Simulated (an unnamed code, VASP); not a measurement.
# Ca12As4HBr12 (start site: H_i hop between voids (3.0 A)) in two plane-wave programs, part 2 of 2

Wanted: the spread between two codes on one cell, functional and k mesh. The unnamed-code run is a path of several images between two structures; VASP solves one of them, and the two are compared there.

VASP 6.6.1 and the unnamed code.

So far: The starting structure; the unnamed code: path of images, PBEsol.

## Step 3: VASP: single point, PBEsol

Level of this step: VASP Kohn-Sham DFT of a periodic cell, PBEsol, VASP PAW PBE potentials, recommended; plane waves and PAW (Ca_sv, As, Br, H) (VASP).

The same cell, functional and mesh now go to VASP, with its own data sets.

Lines of VASP's logs that name or quote its potential files are left out.

File INCAR:

```
SYSTEM = Ca12As4HBr12
PREC     = Accurate       ! precision mode
ENCUT    = 520            ! plane-wave cutoff, eV
EDIFF    = 1E-7           ! SCF threshold, eV
ISMEAR   = 0              ! smearing method
SIGMA    = 0.01           ! smearing width, eV
LREAL    = Auto         
LASPH    = .TRUE.         ! aspherical terms in the spheres
NELM     = 60             ! most SCF steps
ALGO     = Normal         ! electronic algorithm
ISIF     = 2              ! what is computed and relaxed
LWAVE    = .FALSE.        ! write WAVECAR
LCHARG   = .FALSE.        ! write CHGCAR
GGA      = PS             ! functional
NELECT   = 224.0        
NBANDS   = 132            ! bands
```

File POSCAR:

```
Ca12As4HBr12
1.0
   -5.8559617600      5.8559617600      5.8559617600
    5.8559617600     -5.8559617600      5.8559617600
    5.8559617600      5.8559617600     -5.8559617600
Ca As Br H
12 4 12 1
Direct
    0.0082559453      0.2733085641      0.2598118059
    0.0079940754      0.7458021720      0.7518927173
    0.5029885988      0.2569939938      0.7545032193
    0.5135337496      0.7623098789      0.2597437556
    0.2730349967      0.0085593114      0.2598127451
    0.2567079605      0.5032972586      0.7545039877
    0.7455049536      0.0082982953      0.7518940834
    0.7620410076      0.5138471054      0.2597477686
    0.2712696164      0.2715405368      0.0148888438
    0.2546141114      0.7603312116      0.5061581891
    0.7600597788      0.2549050969      0.5061695451
    0.7436806589      0.7439664360     -0.0049203702
    0.0088176805      0.0091235227      0.0058637678
    0.0087186362      0.5075216714      0.5108985719
    0.5072102793      0.0090370296      0.5109190638
    0.5102557227      0.5105444029      0.0125020454
    0.0083819707      0.2447848123      0.7522199052
    0.0083383400      0.7512165687      0.2405344430
    0.5120805297      0.2489906116      0.2457551055
    0.5044816071      0.7438108681      0.7405364273
    0.2445588886      0.0086601488      0.7522859917
    0.2487015045      0.5123600739      0.2457450303
    0.7509009075      0.0086189087      0.2405278685
    0.7436343812      0.5047755810      0.7406479376
    0.2624585957      0.2627590587      0.4979213696
    0.2710716130      0.7676844871      0.0052163934
    0.7674207388      0.2713774552      0.0052200648
    0.7723244593      0.7726270569      0.5157035042
    0.0081392266      0.0084025480      0.1577969662
```

File KPOINTS:

```
regular mesh
0
G
  1 1 1
  0 0 0
```

PAW data sets: Ca_sv, As, Br and H (PBE family, release 64).

Command:

```
mpirun -np 1 vasp_gam > vasp.out
```

Numbers of over 12 decimals in the logs are rounded to 6 here.

Output:

```text
[banner, memory and clock lines left out]
POSCAR found type information on POSCAR CaAsBrH
 POSCAR found :  4 types and      29 ions
|                                                                             |
|                                                                             |
|     You enforced a specific xc type in the INCAR file but a different       |
|     [... a line on the potential file left out ...]
|     I HOPE YOU KNOW WHAT YOU ARE DOING!                                     |
|                                                                             |

 LDA part: xc-table for (Slater+PW92), standard interpolation
 POSCAR, INCAR and KPOINTS ok, starting setup
 FFT: planning ... GRIDC
 FFT: planning ... GRID_SOFT
 FFT: planning ... GRID
 WAVECAR not read
 entering main loop
N       E                     dE             d eps       ncg     rms          rms(c)
DAV:   1     0.290671025540E+04    0.29067E+04   -0.11658E+05   264   0.165E+03
DAV:   2     0.243478917498E+03   -0.26632E+04   -0.25876E+04   340   0.464E+02
DAV:   3    -0.103827636362E+03   -0.34731E+03   -0.33370E+03   368   0.134E+02
DAV:   4    -0.124909779640E+03   -0.21082E+02   -0.21027E+02   344   0.343E+01
DAV:   5    -0.127088784866E+03   -0.21790E+01   -0.21782E+01   472   0.790E+00    0.151E+01
DAV:   6    -0.123941334326E+03    0.31475E+01   -0.73070E+00   320   0.465E+00    0.868E+00
DAV:   7    -0.123270033893E+03    0.67130E+00   -0.58341E+00   320   0.420E+00    0.234E+00
DAV:   8    -0.123255045089E+03    0.14989E-01   -0.10043E+00   336   0.173E+00    0.563E-01
DAV:   9    -0.123250593421E+03    0.44517E-02   -0.89125E-02   352   0.512E-01    0.300E-01
DAV:  10    -0.123254507017E+03   -0.39136E-02   -0.17871E-02   360   0.258E-01    0.929E-02
DAV:  11    -0.123255033241E+03   -0.52622E-03   -0.25361E-03   352   0.940E-02    0.485E-02
DAV:  12    -0.123255120740E+03   -0.87499E-04   -0.68052E-04   360   0.509E-02    0.169E-02
DAV:  13    -0.123255189611E+03   -0.68871E-04   -0.12265E-04   384   0.223E-02    0.990E-03
DAV:  14    -0.123255201168E+03   -0.11556E-04   -0.15531E-05   392   0.766E-03    0.507E-03
DAV:  15    -0.123255207216E+03   -0.60485E-05   -0.10820E-05   296   0.607E-03    0.185E-03
DAV:  16    -0.123255207783E+03   -0.56731E-06   -0.84500E-07   280   0.184E-03    0.133E-03
DAV:  17    -0.123255207847E+03   -0.63879E-07   -0.38823E-07   240   0.125E-03
   1 F= -.12325521E+03 E0= -.12325521E+03  d E =-.143140E-50
[... lines that VASP prints between these steps are left out ...]
```

Hardware: 1 MPI rank of an x86-64 processor (model not recorded), shared host.

OUTCAR, selected parts (step 3):

```text
 ion  position               nearest neighbor table
   1  0.008  0.273  0.260-  14 2.84  27 2.89  22 2.89  25 2.95  23 2.95  13 3.04
   2  0.008  0.746  0.752-  14 2.81  24 2.90  26 2.90  28 2.93  21 2.93  13 3.03
   3  0.503  0.257  0.755-  15 2.90  27 2.94  24 2.94  25 2.95  16 2.95  21 2.96
   4  0.514  0.762  0.260-  16 2.90  22 2.94  26 2.94  23 2.95  15 2.95  28 2.96
   5  0.273  0.009  0.260-  15 2.84  26 2.89  19 2.89  18 2.95  25 2.95  13 3.04
   6  0.257  0.503  0.755-  14 2.90  26 2.94  20 2.94  25 2.95  16 2.95  17 2.96
   7  0.746  0.008  0.752-  15 2.81  20 2.90  27 2.90  28 2.93  17 2.93  13 3.03
   8  0.762  0.514  0.260-  16 2.90  19 2.94  27 2.94  18 2.95  14 2.95  28 2.96
   9  0.271  0.272  0.015-  16 2.81  19 2.90  22 2.90  21 2.93  17 2.93  13 3.02
  10  0.255  0.760  0.506-  15 2.91  20 2.94  22 2.94  14 2.95  18 2.95  21 2.96
  11  0.760  0.255  0.506-  14 2.91  24 2.94  19 2.94  15 2.95  23 2.95  17 2.96
  12  0.744  0.744  0.995-  16 2.84  24 2.89  20 2.89  18 2.95  23 2.95  13 3.04
  13  0.009  0.009  0.006-  29 1.55   9 3.02   7 3.03   2 3.03   1 3.04   5 3.04  12 3.04
  14  0.009  0.508  0.511-   2 2.81   1 2.84   6 2.90  11 2.91  10 2.95   8 2.95
  15  0.507  0.009  0.511-   7 2.81   5 2.84   3 2.90  10 2.91  11 2.95   4 2.95
  16  0.510  0.511  0.013-   9 2.81  12 2.84   8 2.90   4 2.90   3 2.95   6 2.95
  17  0.008  0.245  0.752-   9 2.93   7 2.93  11 2.96   6 2.96
  18  0.008  0.751  0.241-   5 2.95  10 2.95  12 2.95   8 2.95
  19  0.512  0.249  0.246-   5 2.89   9 2.90   8 2.94  11 2.94
  20  0.504  0.744  0.741-  12 2.89   7 2.90  10 2.94   6 2.94
  21  0.245  0.009  0.752-   9 2.93   2 2.93  10 2.96   3 2.96
  22  0.249  0.512  0.246-   1 2.89   9 2.90   4 2.94  10 2.94
  23  0.751  0.009  0.241-   1 2.95  11 2.95  12 2.95   4 2.95
  24  0.744  0.505  0.741-  12 2.89   2 2.90  11 2.94   3 2.94
  25  0.262  0.263  0.498-   6 2.95   3 2.95   1 2.95   5 2.95
  26  0.271  0.768  0.005-   5 2.89   2 2.90   6 2.94   4 2.94
  27  0.767  0.271  0.005-   1 2.89   7 2.90   3 2.94   8 2.94
  28  0.772  0.773  0.516-   7 2.93   2 2.93   4 2.96   8 2.96
  29  0.008  0.008  0.158-  13 1.55

----------------------------------------------------------------------------------------

  volume of cell :     803.2573

  direct lattice vectors                    reciprocal lattice vectors
    -5.855961760  5.855961760  5.855961760     0.000000000  0.085383071  0.085383071
     5.855961760 -5.855961760  5.855961760     0.085383071  0.000000000  0.085383071
     5.855961760  5.855961760 -5.855961760     0.085383071  0.085383071  0.000000000

 number of electron     223.9999999 magnetization

 Free energy of the ion-electron system (eV)
  ---------------------------------------------------
  PAW double counting   =     13840.20730518   -13666.58554229
  entropy T*S    EENTRO =        -0.00000000
  ext. energy  EPLUGINS =         0.00000000
  ---------------------------------------------------
  free energy    TOTEN  =      -123.25520785 eV

  energy without entropy =     -123.25520785  energy(sigma->0) =     -123.25520785

 E-fermi :   2.5121

 val. band max:        2.4063469693   @ k =   0.0000   0.0000   0.0000
 cond. band min:       3.8252090490   @ k =   0.0000   0.0000   0.0000
 fundamental gap:      1.4188620797
 Fermi energy:         2.5121498540

 k-point     1 :       0.0000    0.0000    0.0000
  band No.  band energies     occupation
      1     -38.1149      2.00000
      2     -38.1139      2.00000
      3     -38.1136      2.00000
      4     -38.0646      2.00000
      5     -38.0627      2.00000
      6     -38.0621      2.00000
      7     -38.0141      2.00000
      8     -38.0126      2.00000
      9     -38.0111      2.00000
     10     -38.0106      2.00000
     11     -38.0103      2.00000
     12     -38.0093      2.00000
     13     -19.3148      2.00000
     14     -19.3076      2.00000
     15     -19.3075      2.00000
     16     -19.2840      2.00000
     17     -19.2839      2.00000
     18     -19.2781      2.00000
     19     -19.2627      2.00000
     20     -19.2503      2.00000
     21     -19.2500      2.00000
     22     -19.2334      2.00000
     23     -19.2329      2.00000
     24     -19.2270      2.00000
     25     -19.2020      2.00000
     26     -19.1983      2.00000
     27     -19.1980      2.00000
     28     -19.1973      2.00000
     29     -19.1971      2.00000
     30     -19.1966      2.00000
     31     -19.1860      2.00000
     32     -19.1855      2.00000
     33     -19.1837      2.00000
     34     -19.1767      2.00000
     35     -19.1604      2.00000
     36     -19.1600      2.00000
     37     -19.1592      2.00000
     38     -19.1564      2.00000
     39     -19.1563      2.00000
     40     -19.1117      2.00000
     41     -19.1098      2.00000
     42     -19.1095      2.00000
     43     -19.0238      2.00000
     44     -19.0230      2.00000
     45     -19.0162      2.00000
     46     -19.0127      2.00000
     47     -19.0118      2.00000
     48     -18.9847      2.00000
     49     -13.0771      2.00000
     50     -12.8399      2.00000
     51     -12.8388      2.00000
     52     -12.8351      2.00000
     53     -12.8278      2.00000
     54     -12.8177      2.00000
[...]
124       6.0444      0.00000
 [bands above 124 left out]

------------------------ aborting loop because EDIFF is reached ----------------------------------------

  FORCE on cell =-STRESS in cart. coord.  units (eV):
  Direction    XX          YY          ZZ          XY          YZ          ZX
  --------------------------------------------------------------------------------------
  augment   236.56768   236.56774   236.56534     0.37425    -0.37691    -0.37674
  -------------------------------------------------------------------------------------
  Total       -1.9118072     -1.9166720     -1.9954100     -1.1899512      1.1846580      1.1813087
  in kB       -3.8132914     -3.8229946     -3.9800456     -2.3734772      2.3629192      2.3562389
  external PRESSURE =      -3.8721105 kB  Pullay stress =       0.0000000 kB

 VOLUME and BASIS-vectors are now :
 -----------------------------------------------------------------------------
  energy-cutoff  :      520.00
  volume of cell :      803.26
      direct lattice vectors                 reciprocal lattice vectors
    -5.855961760  5.855961760  5.855961760     0.000000000  0.085383071  0.085383071
     5.855961760 -5.855961760  5.855961760     0.085383071  0.000000000  0.085383071
     5.855961760  5.855961760 -5.855961760     0.085383071  0.085383071  0.000000000

 POSITION                                       TOTAL-FORCE (eV/Angst)
 -----------------------------------------------------------------------------------
      3.07359     -0.03069      0.12738        -0.003993     -0.001585      0.001066
      8.72363      0.08248      0.01115         0.007212     -0.001267      0.003993
      2.97781      5.85888      0.03209         0.000252     -0.001996      0.000715
      2.97787      0.06423      5.95024         0.000032     -0.000716      0.002559
     -0.02731      3.07021      0.12755        -0.001240     -0.004430      0.000956
      5.86236      2.97433      0.03222        -0.001864     -0.000131      0.000502
      0.08601      8.72012      0.01118        -0.001271      0.007172      0.003904
      0.06766      2.97449      5.95048        -0.000565     -0.000378      0.002311
      0.08877      0.08560      3.09149        -0.004280     -0.004788     -0.005047
      5.92550      0.00258      2.97944        -0.001022     -0.002728      0.005834
      0.00594      5.92228      2.97949        -0.002464     -0.001393      0.005635
      5.82882      5.82547      2.88446        -0.001072     -0.001668      0.006524
      0.03613      0.03255      0.07072        -0.052691     -0.051422      0.049968
      5.91277      0.07083      0.03128         0.006279      0.001818     -0.007003
      0.07464      5.90921      0.03120         0.000855      0.003111     -0.006190
      0.07490      0.07152      5.90456         0.000674      0.000188     -0.000514
      5.78934      3.02060     -2.92244        -0.001254      0.000615     -0.002582
      5.75883     -2.94171      3.03936        -0.000684     -0.002924      0.000718
     -0.10151      2.97978      3.01767         0.000529      0.002167     -0.000101
      5.73806      2.93505      2.97340        -0.003554      0.000962     -0.003051
      3.02394      5.78677     -2.92252         0.000992     -0.002578     -0.002949
      2.98305     -0.10490      3.01767         0.000916      0.000837     -0.000417
     -2.93825      5.75530      3.03920        -0.003625     -0.000857      0.002580
      2.93846      5.73595      2.97343         0.000452     -0.002303     -0.003443
      2.91757      2.91405      0.15985         0.004089      0.008216     -0.006748
      2.93869     -2.87760      6.05237         0.000201      0.001536      0.001686
     -2.87424      2.93538      6.05259         0.002127     -0.000156      0.000471
      3.02171      3.01817      6.02724         0.000447      0.000636      0.001808
      0.92559      0.92251     -0.82719         0.054523      0.054064     -0.053185
 -----------------------------------------------------------------------------------
    total drift:                                0.011599      0.017479      0.002514

  FREE ENERGIE OF THE ION-ELECTRON SYSTEM (eV)
  ---------------------------------------------------
  free  energy   TOTEN  =      -123.2552078473 eV

  energy  without entropy=     -123.2552078473  energy(sigma->0) =     -123.25520785
```

The run ends at a pressure of -0.39 GPa, with forces up to 0.093 eV/Å.

## Step 4: Comparison

Known differences besides the potentials themselves: fixed occupations in the unnamed code, narrow Gaussian smearing in VASP; the cutoff is 420 eV in the unnamed code and 520 eV in VASP (PREC = Accurate, projectors in real space); the unnamed code makes its cores anew for this functional, VASP keeps those of its PBE data sets. Total energies have different zeros and are not compared.

The largest component of a force difference here is 53 meV/Å. The cell carries a charge of +1 e against a uniform background, so its pressure also hangs on how the neutralising background is counted, and in a defect's cell a gap may be the spacing between its levels.

## Step 5: What came out

```
r.m.s. force difference (single point, PBEsol) : 14 meV/Å
```

The r.m.s. force difference is 14 meV/Å (single point, PBEsol), beyond the 12 meV/Å picked in this series as the mark of a large difference. The data sets hold unlike numbers of valence electrons (264 in the unnamed code and 224 in VASP), so part of the differences may come from the potentials. What causes the difference of the single point, PBEsol pair stays open here. How closely two codes agree says nothing of how well the functional describes the real material.

[Lines on the potential files, build, host, timing and source positions are cut from VASP's logs without a mark.]

[Logs are printed without paths, hosts, clocks, repeated set-up lines and the standing remarks that a program may print on its own settings, such as how far it seeks lower states.]

[Hosts, paths, dates, database ids (printed as entryN), source tags and the programs' standing remarks are cut or masked in the printed files.]

[VASP runs that did not converge can be left out without a line of their own.]
